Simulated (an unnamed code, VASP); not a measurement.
# SiO2 in two plane-wave programs, part 2 of 2

Aim: how closely do two programs agree when they are given the same cell, functional and k mesh?  The cell is taken from a series of runs on this material, whose earlier steps may have relaxed or scaled it; both programs get it as it stands.

VASP 6.6.1 and the unnamed code.

So far: The starting structure; VASP: single point, PBEsol.

## Step 3: unnamed code: single point, PBEsol

Level of this step: the unnamed code beside VASP: Kohn-Sham DFT, plane waves, PBEsol (unnamed code).

The unnamed code runs on its default PAW (the set named soft_2) files.

The same cell, functional, mesh and smearing now go to the unnamed code, which takes its cutoff from its data sets.

Contents of input.yaml:

```yaml
crystal:
  lattice:
    - [9.8935550676, 0.0, 0.0]
    - [-4.9467775338, 8.5680700224, 0.0]
    - [0.0, 0.0, 10.8936535972]
  atoms:
    - { symbol: Si, position: [0.2349076362, 0.0, 0.3333333334] }
    - { symbol: Si, position: [0.2349076362, 0.0, 0.8333333334] }
    - { symbol: Si, position: [0.2349076362, 0.5, 0.3333333334] }
    - { symbol: Si, position: [0.2349076362, 0.5, 0.8333333334] }
    - { symbol: Si, position: [0.7349076362, 0.0, 0.3333333334] }
    - { symbol: Si, position: [0.7349076362, 0.0, 0.8333333334] }
    - { symbol: Si, position: [0.7349076362, 0.5, 0.3333333334] }
    - { symbol: Si, position: [0.7349076362, 0.5, 0.8333333334] }
    - { symbol: Si, position: [0.2650923638, 0.2650923638, 0.0] }
    - { symbol: Si, position: [0.2650923638, 0.2650923638, 0.5] }
    - { symbol: Si, position: [0.2650923638, 0.7650923638, 0.0] }
    - { symbol: Si, position: [0.2650923638, 0.7650923638, 0.5] }
    - { symbol: Si, position: [0.7650923638, 0.2650923638, 0.0] }
    - { symbol: Si, position: [0.7650923638, 0.2650923638, 0.5] }
    - { symbol: Si, position: [0.7650923638, 0.7650923638, 0.0] }
    - { symbol: Si, position: [0.7650923638, 0.7650923638, 0.5] }
    - { symbol: Si, position: [0.0, 0.2349076362, 0.1666666666] }
    - { symbol: Si, position: [0.0, 0.2349076362, 0.6666666666] }
    - { symbol: Si, position: [0.0, 0.7349076362, 0.1666666666] }
    - { symbol: Si, position: [0.0, 0.7349076362, 0.6666666666] }
    - { symbol: Si, position: [0.5, 0.2349076362, 0.1666666666] }
    - { symbol: Si, position: [0.5, 0.2349076362, 0.6666666666] }
    - { symbol: Si, position: [0.5, 0.7349076362, 0.1666666666] }
    - { symbol: Si, position: [0.5, 0.7349076362, 0.6666666666] }
    - { symbol: O, position: [0.3659522304, 0.0722798524, 0.2256736172] }
    - { symbol: O, position: [0.3659522304, 0.0722798524, 0.7256736172] }
    - { symbol: O, position: [0.3659522304, 0.5722798524, 0.2256736172] }
    - { symbol: O, position: [0.3659522304, 0.5722798524, 0.7256736172] }
    - { symbol: O, position: [0.8659522304, 0.0722798524, 0.2256736172] }
    - { symbol: O, position: [0.8659522304, 0.0722798524, 0.7256736172] }
    - { symbol: O, position: [0.8659522304, 0.5722798524, 0.2256736172] }
    - { symbol: O, position: [0.8659522304, 0.5722798524, 0.7256736172] }
    - { symbol: O, position: [0.4277201476, 0.293672378, 0.0590069505] }
    - { symbol: O, position: [0.4277201476, 0.293672378, 0.5590069505] }
    - { symbol: O, position: [0.4277201476, 0.793672378, 0.0590069505] }
    - { symbol: O, position: [0.4277201476, 0.793672378, 0.5590069505] }
    - { symbol: O, position: [0.9277201476, 0.293672378, 0.0590069505] }
    - { symbol: O, position: [0.9277201476, 0.293672378, 0.5590069505] }
    - { symbol: O, position: [0.9277201476, 0.793672378, 0.0590069505] }
    - { symbol: O, position: [0.9277201476, 0.793672378, 0.5590069505] }
    - { symbol: O, position: [0.206327622, 0.1340477696, 0.3923402838] }
    - { symbol: O, position: [0.206327622, 0.1340477696, 0.8923402838] }
    - { symbol: O, position: [0.206327622, 0.6340477696, 0.3923402838] }
    - { symbol: O, position: [0.206327622, 0.6340477696, 0.8923402838] }
    - { symbol: O, position: [0.706327622, 0.1340477696, 0.3923402838] }
    - { symbol: O, position: [0.706327622, 0.1340477696, 0.8923402838] }
    - { symbol: O, position: [0.706327622, 0.6340477696, 0.3923402838] }
    - { symbol: O, position: [0.706327622, 0.6340477696, 0.8923402838] }
    - { symbol: O, position: [0.1340477696, 0.206327622, 0.1076597162] }
    - { symbol: O, position: [0.1340477696, 0.206327622, 0.6076597162] }
    - { symbol: O, position: [0.1340477696, 0.706327622, 0.1076597162] }
    - { symbol: O, position: [0.1340477696, 0.706327622, 0.6076597162] }
    - { symbol: O, position: [0.6340477696, 0.206327622, 0.1076597162] }
    - { symbol: O, position: [0.6340477696, 0.206327622, 0.6076597162] }
    - { symbol: O, position: [0.6340477696, 0.706327622, 0.1076597162] }
    - { symbol: O, position: [0.6340477696, 0.706327622, 0.6076597162] }
    - { symbol: O, position: [0.293672378, 0.4277201476, 0.4409930495] }
    - { symbol: O, position: [0.293672378, 0.4277201476, 0.9409930495] }
    - { symbol: O, position: [0.293672378, 0.9277201476, 0.4409930495] }
    - { symbol: O, position: [0.293672378, 0.9277201476, 0.9409930495] }
    - { symbol: O, position: [0.793672378, 0.4277201476, 0.4409930495] }
    - { symbol: O, position: [0.793672378, 0.4277201476, 0.9409930495] }
    - { symbol: O, position: [0.793672378, 0.9277201476, 0.4409930495] }
    - { symbol: O, position: [0.793672378, 0.9277201476, 0.9409930495] }
    - { symbol: O, position: [0.0722798524, 0.3659522304, 0.2743263828] }
    - { symbol: O, position: [0.0722798524, 0.3659522304, 0.7743263828] }
    - { symbol: O, position: [0.0722798524, 0.8659522304, 0.2743263828] }
    - { symbol: O, position: [0.0722798524, 0.8659522304, 0.7743263828] }
    - { symbol: O, position: [0.5722798524, 0.3659522304, 0.2743263828] }
    - { symbol: O, position: [0.5722798524, 0.3659522304, 0.7743263828] }
    - { symbol: O, position: [0.5722798524, 0.8659522304, 0.2743263828] }
    - { symbol: O, position: [0.5722798524, 0.8659522304, 0.7743263828] }
hamiltonian:
  xc: pbesol
  pseudopotentials: { kind: paw }
kpoints:
  mp_grid: { grid: [2, 2, 1] }
scf:
  occupations: { method: gaussian, width: 0.05 }
  n_extra_bands: 22
output:
  forces: true
  stress: true
  eigenvalues: true
```

Started as:

```console
> dft run input.yaml --threads 16 --pin off --max-ram 36864MiB --backend cpu --events-out ev --progress --plain --runs-dir out
```

Numbers of over 12 decimals in the logs are rounded to 6 here.

What it wrote:

```text
scf.n_extra_bands = 22 over 192 filled bands (N_el = 384.0): the run solves 214 bands
Engine: dft, aarch64-unknown-linux-gnu
Pseudopotentials: kind: paw
Pseudopotential: Si, paw, valence charge 4, recommended cutoff 420 eV (normal), Si.paw
Pseudopotential: O, paw, valence charge 6, recommended cutoff 420 eV (normal), O.paw
Functional definition: PBEsol
  exchange = pbesol_x
  correlation = pbesol_c
Crystal: 72 atoms, lattice volume = 923.441 Å³
Basis set: ecut = 420 eV, 18049 PW (Γ), exchange–correlation on 144×144×150 points (8 copies of the dense FFT grid, shifted against one another)
Bands: 214, of which v1, the nominal top of the filled ones, is band 192 counted from 1 (191 counted from 0)
Symmetry: 48 space group operations
Space group: P3221 (ITA 154), of the structure as read, at distance tolerance 9.7e-5 Å
k-points: 2 of 4
Non-local potential: Si, projectors of the file, l = 0: 2, l = 1: 2, l = 2: 2
Non-local potential: O, projectors of the file, l = 0: 2, l = 1: 2, l = 2: 1
PAW form: soft (Blöchl's): semilocal exchange-correlation on the pseudo side does not see the compensation charge
PAW frozen core: Si, regenerated for the run's functional, and the local potential with it (the file was generated under x = pbe(κ = 0.804, μ = 0.219515), c = pbe(β = 0.066725))
PAW frozen core: O, regenerated for the run's functional, and the local potential with it (the file was generated under x = pbe(κ = 0.804, μ = 0.219515), c = pbe(β = 0.066725))
PAW one-centre angular grid: Si, 110 points (default); XC on 64 Gauss nodes
PAW one-centre angular grid: O, 110 points (default); XC on 64 Gauss nodes
Initial density: superposition of atomic densities (neutral atoms: chi_scale 0, normalization atom), corrected by the library's trained network
Initial wavefunctions: pseudopotential atomic-orbital guess
Functional: x = pbesol(κ = 0.804, μ = 0.123457), c = pbesol(β = 0.046)
SCF iter   1: F=—  HF=-41919.022621 eV  |F-HF|=—  |Δ(HF+E_count)|=         —  Δρ=1.21e-2  dr2=1.04e0  ethr=1.77e-3  ⟨swp⟩=7.0  Hψ=2181  notcnv=0  defer=11
preconditioner: auto → Resta (q_TF=auto, 2.357 Å⁻¹)  ε∞=3.5  [insulator: Δε(μ)=5.618 eV  Ē_g=15.186 eV  σ=0.050 eV  W_gap=1.00  n_scr=212 (ndim 8)  ℏωp=23.9 eV  f_vac=0.116  D(μ)=0.00/eV (n_scr^D=0)  ε∞_Penn≈3.5]
SCF iter   2: F=—  HF=-41918.721853 eV  |F-HF|=—  |Δ(HF+E_count)|=   3.01e-1  Δρ=1.53e-3  dr2=9.04e-3  ethr=2.70e-4  ⟨swp⟩=2.0  Hψ=814  notcnv=0  defer=30
SCF iter   3: F=—  HF=-41918.725548 eV  |F-HF|=—  |Δ(HF+E_count)|=   3.69e-3  Δρ=7.69e-4  dr2=3.65e-3  ethr=2.36e-6  ⟨swp⟩=2.0  Hψ=602  notcnv=0  defer=30
SCF iter   4: F=—  HF=-41918.727464 eV  |F-HF|=—  |Δ(HF+E_count)|=   1.92e-3  Δρ=2.79e-4  dr2=5.93e-4  ethr=9.52e-7  ⟨swp⟩=2.0  Hψ=624  notcnv=0  defer=30
SCF iter   5: F=—  HF=-41918.727842 eV  |F-HF|=—  |Δ(HF+E_count)|=   3.78e-4  Δρ=4.78e-5  dr2=2.21e-5  ethr=1.54e-7  ⟨swp⟩=3.0  Hψ=923  notcnv=0  defer=30
SCF iter   6: F=—  HF=-41918.726740 eV  |F-HF|=—  |Δ(HF+E_count)|=   1.10e-3  Δρ=4.85e-6  dr2=2.67e-7  ethr=5.77e-9  ⟨swp⟩=2.0  Hψ=720  notcnv=0  defer=30
SCF iter   7: F=-41918.726741 eV  HF=-41918.726741 eV  |F-HF|=1.85e-8  |Δ(HF+E_count)|=   6.89e-7  Δρ=1.28e-6  dr2=1.23e-8  ethr=2.60e-11  ⟨swp⟩=15.0  Hψ=2348  notcnv=0
SCF 1 converged in 7 iterations: F = -41918.726741 eV  dr2 = 1.23e-8
  greatest PAW one-centre occupation: 0.860 electrons in one spin orbital (limit 2), on the O atom at site 63 (counted from 0), in its partial waves of l = 0
SCF converged after 7 iterations
Free energy (F): -41918.726741 eV
Harris-Foulkes:  -41918.726741 eV  (|F-HF|=1.85e-8)
Internal energy: -41918.726741 eV  (E = F + TS)
E sigma→0 (E₀):  -41918.726741 eV
Fermi energy:    5.113388 eV
--- Per-component energies (eV) ---
  E_band       = -1722.447864
  E_kinetic    = 9613.815831
  E_local      = -23649.476423  (includes V_loc(G=0)·N_el)
  E_nonlocal   = 2901.481991
  E_hartree    = 8445.635469
  E_xc         = -4834.527664
  E_vxc        = -5644.697969  (∫ρ·V_xc dr)
  E_paw        = -19340.081067  (= ΣΔE_a)
  E_vpaw       = -1834.957716  (= ΣTr[D̂ρ^β])
  E_aug_tail   = 0.124572  (compensation charges beyond the density's cutoff)
  E_ewald      = -15058.150725
  E_core_change = 2.451275  (= ΣΔE_core)
  E_smearing   = -0.000000  (= −TS)
  E_closure    = 0.000000  (closes the sum)
  Σ components = -41918.726741   (vs F -41918.726741, Δ=0.00e0)
--- Forces (eV/Å), atoms counted from 1 ---
  atom   1  Si     0.01628299    -0.00000000     0.00000000
  atom   2  Si     0.01628299    -0.00000000     0.00000000
  atom   3  Si     0.01628299    -0.00000000     0.00000000
  atom   4  Si     0.01628299    -0.00000000     0.00000000
  atom   5  Si     0.01628299    -0.00000000     0.00000000
  atom   6  Si     0.01628299    -0.00000000     0.00000000
  atom   7  Si     0.01628299    -0.00000000     0.00000000
  atom   8  Si     0.01628299    -0.00000000     0.00000000
  atom   9  Si    -0.00814149    -0.01410148    -0.00000000
  atom  10  Si    -0.00814149    -0.01410148    -0.00000000
  atom  11  Si    -0.00814149    -0.01410148    -0.00000000
  atom  12  Si    -0.00814149    -0.01410148    -0.00000000
  atom  13  Si    -0.00814149    -0.01410148    -0.00000000
  atom  14  Si    -0.00814149    -0.01410148    -0.00000000
  atom  15  Si    -0.00814149    -0.01410148    -0.00000000
  atom  16  Si    -0.00814149    -0.01410148    -0.00000000
  atom  17  Si    -0.00814149     0.01410148    -0.00000000
  atom  18  Si    -0.00814149     0.01410148    -0.00000000
  atom  19  Si    -0.00814149     0.01410148    -0.00000000
  atom  20  Si    -0.00814149     0.01410148    -0.00000000
  atom  21  Si    -0.00814149     0.01410148    -0.00000000
  atom  22  Si    -0.00814149     0.01410148    -0.00000000
  atom  23  Si    -0.00814149     0.01410148    -0.00000000
  atom  24  Si    -0.00814149     0.01410148    -0.00000000
[...]
atom  65  O      0.01533609    -0.00241050    -0.02993940
  atom  66  O      0.01533609    -0.00241050    -0.02993940
  atom  67  O      0.01533609    -0.00241050    -0.02993940
  atom  68  O      0.01533609    -0.00241050    -0.02993940
  atom  69  O      0.01533609    -0.00241050    -0.02993940
  atom  70  O      0.01533609    -0.00241050    -0.02993940
  atom  71  O      0.01533609    -0.00241050    -0.02993940
  atom  72  O      0.01533609    -0.00241050    -0.02993940
  max |Σ_I F_I| component: 1.01e-16 eV/Å
--- Stress (GPa, compression-positive) ---
       -0.446819       0.000000      -0.000000
        0.000000      -0.446819       0.000000
       -0.000000       0.000000      -0.627722
  P = ⅓ Tr σ = -0.5071 GPa (-5.071 kbar)
--- Band table (eV) ---
  k-point 0: bands = [... 188 lower, 2.1868, 2.2339, 2.2339, 2.2339, 7.9780, 9.9273, 9.9273, 10.2116, ... 18 higher]
  k-point 1: bands = [... 188 lower, 2.1270, 2.1270, 2.2480, 2.2480, 8.8620, 8.8620, 10.0814, 10.0814, ... 18 higher]
```

Elapsed: 5.2 s, on 16 threads of Arm Neoverse N1, shared host; peak memory 2.4 GiB.

The run ends at a pressure of -0.51 GPa, with forces up to 0.034 eV/Å.

## Step 4: Differences

Known differences besides the PAW data sets themselves: the cutoff is 420 eV in the unnamed code and 670 eV in VASP (PREC = Accurate, projectors in real space); the unnamed code makes its cores anew for this functional, VASP keeps those of its PBE data sets; VASP leaves aspherical gradient terms in its spheres out (LASPH is not set), the unnamed code keeps them. Total energies have different zeros and are not compared.

Compared:

| quantity | unnamed code | VASP | difference |
| --- | --- | --- | --- |
| pressure (GPa) | -0.51 | 0.13 | -0.64 |
| gap on the k mesh (eV) | 5.730 | 5.735 | -0.005 |

At this near-relaxed geometry the largest component of a force difference is 23 meV/Å. The unnamed code's pressure holds a Pulay correction of 0.64 GPa; VASP's holds none.

## Step 5: Looking for the cause

The difference is large enough to ask for its cause, so further runs change the set-up of one program at a time, as the table lists.

| run | r.m.s. force difference (meV/Å) |
| --- | --- |
| as above | 13 |
| VASP with the data sets Si and O_h and a cutoff of 1230 eV | 14 |

## Step 6: Results

| Item | Value |
| --- | --- |
| r.m.s. force difference (single point, PBEsol) | 13 meV/Å |
| difference in pressure (single point, PBEsol) | -0.64 GPa |

The r.m.s. force difference is 13 meV/Å (single point, PBEsol), beyond the 12 meV/Å picked in this series as the mark of a large difference. For single point, PBEsol: no further run halves the r.m.s. force difference. Differences of this kind measure data sets and numerical settings, not the functional's error against experiment.

[Lines on the potential files, build, host, timing and source positions are cut from VASP's logs without a mark.]

[Logs are printed without paths, hosts, clocks, repeated set-up lines and the standing remarks that a program may print on its own settings, such as how far it seeks lower states.]

[Hosts, paths, dates, database ids (printed as entryN), source tags and the programs' standing remarks are cut or masked in the printed files.]
